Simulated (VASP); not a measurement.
# HfBe2 (P6/mmm) in VASP: single point with PBEsol

Aim: the single point of HfBe2 with PBEsol.

Program: VASP 6.6.1. These are calculated values, not measurements. Logs are shortened: lines on timing, memory, paths and dates and some standing lists are left out, and cuts for length are marked.

## 1. The cell of the first run

It takes space group P6/mmm (No. 191, hexagonal). The conventional cell has a = 3.780 Å, b = 3.780 Å, c = 3.170 Å, α = 90.00°, β = 90.00°, γ = 120.00°. Hf (site symmetry 6/mmm) has 12 Be at 2.70 Å and 2 Hf at 3.17 Å within 3.6 Å. Be (site symmetry -6m2) has 3 Be at 2.18 Å and 6 Hf at 2.70 Å within 2.9 Å.

## 2. Single point, PBEsol

INCAR reads:

```
SYSTEM = HfBe2
  PREC = Accurate
  ENCUT = 600
  EDIFF = 1E-6
  ISMEAR = 1
  SIGMA = 0.1
  LREAL = .FALSE.
  LASPH = .TRUE.
  NELM = 120
  ALGO = Normal
  ISIF = 2
  LWAVE = .FALSE.
  LCHARG = .FALSE.
  GGA = PS
  NBANDS = 14
  GGA_COMPAT = .FALSE.
```

KPOINTS reads:

```
Automatic mesh
0
G
  8 8 8
  0 0 0
```

POSCAR reads:

```
HfBe2
1.0
    3.7795013300      0.0000000000      0.0000000000
   -1.8897506700      3.2731441700      0.0000000000
    0.0000000000      0.0000000000      3.1699582000
Hf Be
1 2
Direct
    0.0000000000      0.0000000000      0.0000000000
    0.3333333299      0.6666666687      0.5000000000
    0.6666666685      0.3333333282      0.5000000000
```

Potentials or basis: VASP PAW PBE potentials, release 64 (Hf_pv, Be).

Command:

```sh
$ cat potpaw_PBE.64/Hf_pv/POTCAR potpaw_PBE.64/Be/POTCAR > POTCAR
$ mpirun -np 1 vasp_std > vasp.out
```

OUTCAR:

```text
SYSTEM = HfBe2
   PREC = Accurate
   ENCUT = 600
   EDIFF = 1E-6
   ISMEAR = 1
   LREAL = .FALSE.
   LASPH = .TRUE.
   NELM = 120
   ISIF = 2
   GGA = PS

 ion  position               nearest neighbor table
   1  0.000  0.000  0.000-   3 2.70   3 2.70   2 2.70   2 2.70   3 2.70   3 2.70   2 2.70   2 2.70
                             2 2.70   2 2.70   3 2.70   3 2.70
   2  0.333  0.667  0.500-   3 2.18   3 2.18   3 2.18   1 2.70   1 2.70   1 2.70   1 2.70   1 2.70
                             1 2.70
   3  0.667  0.333  0.500-   2 2.18   2 2.18   2 2.18   1 2.70   1 2.70   1 2.70   1 2.70   1 2.70
                             1 2.70

  LATTYP: Found a hexagonal cell.
 ALAT       =     3.7795013300
 C/A-ratio  =     0.8387239276

  Lattice vectors:

 A1 = (   3.7795013300,   0.0000000000,   0.0000000000)
 A2 = (  -1.8897506700,   3.2731441700,   0.0000000000)
 A3 = (   0.0000000000,   0.0000000000,   3.1699582000)

Analysis of symmetry for initial positions (statically):
=====================================================================
 Subroutine PRICEL returns:
 Original cell was already a primitive cell.

 Routine SETGRP: Setting up the symmetry group for a
 hexagonal supercell.

 Subroutine GETGRP returns: Found 24 space group operations
 (whereof 24 operations were pure point group operations)
 out of a pool of 24 trial point group operations.

The static configuration has the point symmetry D_6h.

Analysis of symmetry for dynamics (positions and initial velocities):
=====================================================================
 Subroutine PRICEL returns:
 Original cell was already a primitive cell.

 Routine SETGRP: Setting up the symmetry group for a
 hexagonal supercell.

 Subroutine GETGRP returns: Found 24 space group operations
 (whereof 24 operations were pure point group operations)
 out of a pool of 24 trial point group operations.

The dynamic configuration has the point symmetry D_6h.

 Subroutine INISYM returns: Found 24 space group operations
 (whereof 24 operations are pure point group operations),
 and found     1 'primitive' translations

----------------------------------------------------------------------------------------

                                     Primitive cell

  volume of cell :      39.2151

  direct lattice vectors                    reciprocal lattice vectors
     3.779501330  0.000000000  0.000000000     0.264585169  0.152758319  0.000000000
    -1.889750670  3.273144170  0.000000000     0.000000000  0.305516637  0.000000000
     0.000000000  0.000000000  3.169958200     0.000000000  0.000000000  0.315461573

  length of vectors
     3.779501330  3.779501336  3.169958200     0.305516638  0.305516637  0.315461573

  position of ions in fractional coordinates (direct lattice)
     0.000000000  0.000000000  0.000000000
     0.333333330  0.666666669  0.500000000
     0.666666668  0.333333328  0.500000000

  ion indices of the primitive-cell ions
   primitive index   ion index
                 1           1
                 2           2
                 3           3

----------------------------------------------------------------------------------------

 KPOINTS: Automatic mesh

Automatic generation of k-mesh.
 Grid dimensions read from file:
 generate k-points for:    8    8    8

 Generating k-lattice:

  Cartesian coordinates                     Fractional coordinates (reciprocal lattice)
     0.033073146  0.019094790  0.000000000     0.125000000 -0.000000000  0.000000000
     0.000000000  0.038189580  0.000000000     0.000000000  0.125000000  0.000000000
     0.000000000  0.000000000  0.039432697     0.000000000  0.000000000  0.125000000

  Length of vectors
     0.038189580  0.038189580  0.039432697

  Shift w.r.t. Gamma in fractional coordinates (k-lattice)
     0.000000000  0.000000000  0.000000000

 Subroutine IBZKPT returns following result:
 ===========================================

 Found     50 irreducible k-points:

 Following reciprocal coordinates:
            Coordinates               Weight
  0.000000  0.000000  0.000000      1.000000
  0.125000  0.000000  0.000000      6.000000
  0.250000  0.000000  0.000000      6.000000
  0.375000  0.000000  0.000000      6.000000
  0.500000  0.000000  0.000000      3.000000
  0.125000  0.125000  0.000000      6.000000
[... 16 lines left out ...]
  0.250000  0.000000  0.250000     12.000000
  0.375000  0.000000  0.250000     12.000000
 [... further k-points ...]
   k-points           NKPTS =     50   k-points in BZ     NKDIM =     50   number of bands    NBANDS=     14
   number of dos      NEDOS =    301   number of ions     NIONS =      3
   total plane-waves  NPLWV =  25200
   dimension x,y,z NGX =    30 NGY =   30 NGZ =   28
   dimension x,y,z NGXF=    60 NGYF=   60 NGZF=   56
   ions per type =               1   2
   NGX,Y,Z   is equivalent  to a cutoff of  13.20, 13.20, 14.68 a.u.
   NGXF,Y,Z  is equivalent  to a cutoff of  26.39, 26.39, 29.37 a.u.
 SYSTEM =  HfBe2
   PREC   = accura    normal or accurate (medium, high low for compatibility)
   ISTART =      0    job   : 0-new  1-cont  2-samecut
   ICHARG =      2    charge: 1-file 2-atom 10-const
   ISPIN  =      1    spin polarized calculation?
   LNONCOLLINEAR =      F non collinear calculations
   LSORBIT =      F    spin-orbit coupling
   LASPH  =      T    aspherical Exc in radial PAW
   ENCUT  =  600.0 eV  44.10 Ry    6.64 a.u.   7.55  7.55  6.33*2*pi/ulx,y,z
   NELM   =    120;   NELMIN=  2; NELMDL= -5     # of ELM steps
   EDIFF  = 0.1E-05   stopping-criterion for ELM
   LREAL  =      F    real-space projection
   EDIFFG = 0.1E-04   stopping-criterion for IOM
   NSW    =      0    number of steps for IOM
   IBRION =     -1    ionic relax: 0-MD 1-quasi-New 2-CG
   NFREE  =      0    steps in history (QN), initial steepest desc. (CG)
   ISIF   =      2    stress and relaxation
   ISYM   =      2    0-nonsym 1-usesym 2-fastsym
   POTIM  = 0.5000    time-step for ionic-motion
   TEBEG  =    0.0;   TEEND  =   0.0 temperature during run
   PSTRESS=    0.0 pullay stress
   NELECT =      14.0000    total number of electrons
   NUPDOWN=      -1.0000    fix difference up-down
   EMIN   =  10.00;   EMAX   =-10.00  energy-range for DOS
   EFERMI =   0.00;   METHOD = LEGACY
   ISMEAR =     1;   SIGMA  =   0.10  broadening in eV -4-tet -1-fermi 0-gaus
   EFERMI_NEDOS =   21; number of points for ismear=-14 and -15
   IALGO  =     38    algorithm
   IMIX   =      4    mixing-type and parameters
     AMIX     =   0.40;   BMIX     =  1.00
     AMIX_MAG =   1.60;   BMIX_MAG =  1.00
  volume/ion in A,a.u.               =      13.07        88.21
  Fermi-wavevector in a.u.,A,eV,Ry     =   1.161359  2.194650 18.350919  1.348754
  Thomas-Fermi vector in A             =   2.297932
   LORBIT       =      0    0 simple, 1 ext, 2 COOP (PROOUT), +10 PAW based schemes
   GGA     = PS    functional components
   LHFCALC =     F    Hartree Fock is set to
   AEXX    =    0.0000 exact exchange contribution
   IVDW    =     0    specifies the selected vdW correction
   LEPSILON=     F    determine dielectric tensor
   LRPA    =     F    only Hartree local field effects (RPA)
 non-spin polarized calculation
 Methfessel and Paxton  Order N= 1 SIGMA  =   0.10
  energy-cutoff  :      600.00
  volume of cell :       39.22
 maximum number of plane-waves:      1323
   NGX = 15   NGY = 15   NGZ = 13

 number of electron      13.9999999 magnetization

 Free energy of the ion-electron system (eV)
  ---------------------------------------------------
  ext. energy  EPLUGINS =         0.00000000
  ---------------------------------------------------
  free energy    TOTEN  =       -18.97714189 eV

  energy without entropy =      -18.97884166  energy(sigma->0) =      -18.97770848

 E-fermi :   4.4024     XC(G=0): -10.9661

 val. band max:        4.3802581645   @ k =   0.3750   0.0000   0.0000
 cond. band min:       4.4811430484   @ k =   0.3750   0.2500   0.2500
 fundamental gap:      0.1008848839
 Fermi energy:         4.4024059961

 k-point     1 :       0.0000    0.0000    0.0000
  band No.  band energies     occupation
      1     -25.4477      2.00000
      2     -25.4477      2.00000
      3     -25.1560      2.00000
      4      -3.5998      2.00000
      5       3.3999      2.00000
      6       3.3999      2.00000
      7       3.9945      2.00000
      8       8.2569      0.00000
      9       8.9935      0.00000
     10       8.9935      0.00000
     11      10.1268      0.00000
     12      10.1268      0.00000
     13      10.5521      0.00000
     14      12.8567      0.00000

 k-point     2 :       0.1250    0.0000    0.0000
  band No.  band energies     occupation
      1     -25.4651      2.00000
      2     -25.4521      2.00000
      3     -25.1541      2.00000
      4      -3.3615      2.00000
      5       3.0082      2.00000
      6       3.5504      2.00000
      7       4.0015      2.00000
      8       7.4029      0.00000
      9       8.9256      0.00000
     10       9.3486      0.00000
     11       9.6098      0.00000
     12      10.1074      0.00000
     13      11.2616      0.00000
     14      13.5777      0.00000

 k-point     3 :       0.2500    0.0000    0.0000
  band No.  band energies     occupation
      1     -25.5069      2.00000
      2     -25.4628      2.00000
      3     -25.1495      2.00000
      4      -2.6882      2.00000
      5       2.1235      2.00000
      6       3.9254      2.00000
      7       3.9405      2.00000
      8       6.5876      0.00000
      9       8.3955      0.00000
     10       8.7688      0.00000
     11       8.8263      0.00000
     12      11.4609      0.00000
     13      12.9866      0.00000
     14      14.3460      0.00000

 k-point     4 :       0.3750    0.0000    0.0000
  band No.  band energies     occupation
      1     -25.5482      2.00000
      2     -25.4734      2.00000
      3     -25.1449      2.00000
      4      -1.7194      2.00000
      5       1.0905      2.00000
      6       3.6559      2.00000
      7       4.3803      1.36486
      8       6.0973     -0.00000
      9       8.1422      0.00000
     10       8.2676      0.00000
     11       8.6208      0.00000
     12      11.9553      0.00000
     13      14.0469      0.00000
     14      14.7451      0.00000

 k-point     5 :       0.5000    0.0000    0.0000
  band No.  band energies     occupation
      1     -25.5652      2.00000
      2     -25.4778      2.00000
      3     -25.1430      2.00000
      4      -0.9910      2.00000
      5       0.3624      2.00000
      6       3.4882      2.00000
      7       4.5822     -0.02906
      8       5.9352     -0.00000
      9       8.0641      0.00000
     10       8.2212      0.00000
     11       8.5618      0.00000
[... 276 lines left out ...]
 k-point    22 :       0.1250    0.0000    0.2500
  band No.  band energies     occupation
      1     -25.4408      2.00000
      2     -25.4281      2.00000
      3     -25.3791      2.00000
      4      -2.3338      2.00000
      5       3.1870      2.00000
      6       3.6664      2.00000
      7       4.1455      2.00169
      8       5.7459     -0.00000
      9       6.1827     -0.00000
     10       8.9353      0.00000
     11      10.2509      0.00000
     12      10.7823      0.00000
     13      11.5217      0.00000
     14      13.6184      0.00000

 k-point    23 :       0.2500    0.0000    0.2500
  band No.  band energies     occupation
      1     -25.4812      2.00000
      2     -25.4381      2.00000
      3     -25.3734      2.00000
      4      -1.6994      2.00000
      5       2.4412      2.00000
      6       3.6271      2.00000
      7       3.8815      2.00000
      8       5.0462     -0.00000
      9       6.7002      0.00000
     10       9.0917      0.00000
     11      11.2560      0.00000
     12      11.4345      0.00000
     13      11.7080      0.00000
     14      13.4608      0.00000

 k-point    24 :       0.3750    0.0000    0.2500
  band No.  band energies     occupation
      1     -25.5211      2.00000
      2     -25.4481      2.00000
      3     -25.3677      2.00000
      4      -0.7938      2.00000
      5       1.3177      2.00000
      6       3.6013      2.00000
      7       4.0856      2.00007
      8       4.5299     -0.07018
      9       7.6629      0.00000
     10       9.0428      0.00000
     11       9.9931      0.00000
     12      10.7202      0.00000
     13      13.0959      0.00000
     14      15.1305      0.00000

 [... further k-points ...]

------------------------ aborting loop because EDIFF is reached ----------------------------------------

  FORCE on cell =-STRESS in cart. coord.  units (eV):
  Direction    XX          YY          ZZ          XY          YZ          ZX
  --------------------------------------------------------------------------------------
  -------------------------------------------------------------------------------------
  Total       -0.3654394     -0.3654394     -0.9514415      0.0000000      0.0000000      0.0000000
  in kB      -14.9304449    -14.9304449    -38.8722346      0.0000000      0.0000000      0.0000000
  external PRESSURE =     -22.9110415 kB  Pullay stress =       0.0000000 kB

 VOLUME and BASIS-vectors are now :
 -----------------------------------------------------------------------------
  energy-cutoff  :      600.00
  volume of cell :       39.22
      direct lattice vectors                 reciprocal lattice vectors
     3.779501330  0.000000000  0.000000000     0.264585169  0.152758319  0.000000000
    -1.889750670  3.273144170  0.000000000     0.000000000  0.305516637  0.000000000
     0.000000000  0.000000000  3.169958200     0.000000000  0.000000000  0.315461573

 POSITION                                       TOTAL-FORCE (eV/Angst)
 -----------------------------------------------------------------------------------
      0.00000      0.00000      0.00000        -0.000000      0.000000      0.000000
     -0.00000      2.18210      1.58498         0.000000     -0.000000      0.000000
      1.88975      1.09105      1.58498        -0.000000      0.000000      0.000000
 -----------------------------------------------------------------------------------
    total drift:                               -0.000000     -0.000000     -0.000000

  FREE ENERGIE OF THE ION-ELECTRON SYSTEM (eV)
  ---------------------------------------------------
  free  energy   TOTEN  =       -18.9771418895 eV

  energy  without entropy=      -18.9788416596  energy(sigma->0) =      -18.97770848
```

Wall time 26 s (1 thread of Intel Xeon 8481C, shared host); peak memory 0.19 GiB.

What came out:

```
Free energy            : -18.9771 eV
Pressure               : -2.3 GPa
Band gap on the k mesh : zero (bands 7 and 8 overlap by 2.55 eV)
```

Levels at points of the mesh, in eV from the Fermi level:
| k point | band 3 | band 4 | band 5 | band 6 | band 7 | band 8 | band 9 | band 10 | band 11 | band 12 |
| --- | --- | --- | --- | --- | --- | --- | --- | --- | --- | --- |
| (0.00, 0.00, 0.00) | -29.56 | -8.00 | -1.00 | -1.00 | -0.41 | 3.85 | 4.59 | 4.59 | 5.72 | 5.72 |
| (0.50, 0.00, 0.00) | -29.55 | -5.39 | -4.04 | -0.91 | 0.18 | 1.53 | 3.66 | 3.82 | 4.16 | 7.51 |
| (0.00, 0.00, 0.50) | -29.80 | -4.80 | -3.91 | 0.45 | 0.45 | 1.79 | 1.79 | 2.86 | 2.86 | 5.86 |
| (0.50, 0.00, 0.50) | -29.83 | -4.14 | -1.95 | -1.71 | -1.56 | -0.67 | 4.49 | 4.81 | 6.89 | 7.96 |

Caveat: the PAW data sets were made with another functional, which shifts forces and pressure a little; spin-orbit coupling is left out, which moves the levels of the heavy elements.

The gap in the log of VASP goes by the Fermi energy; the results here count the filled bands.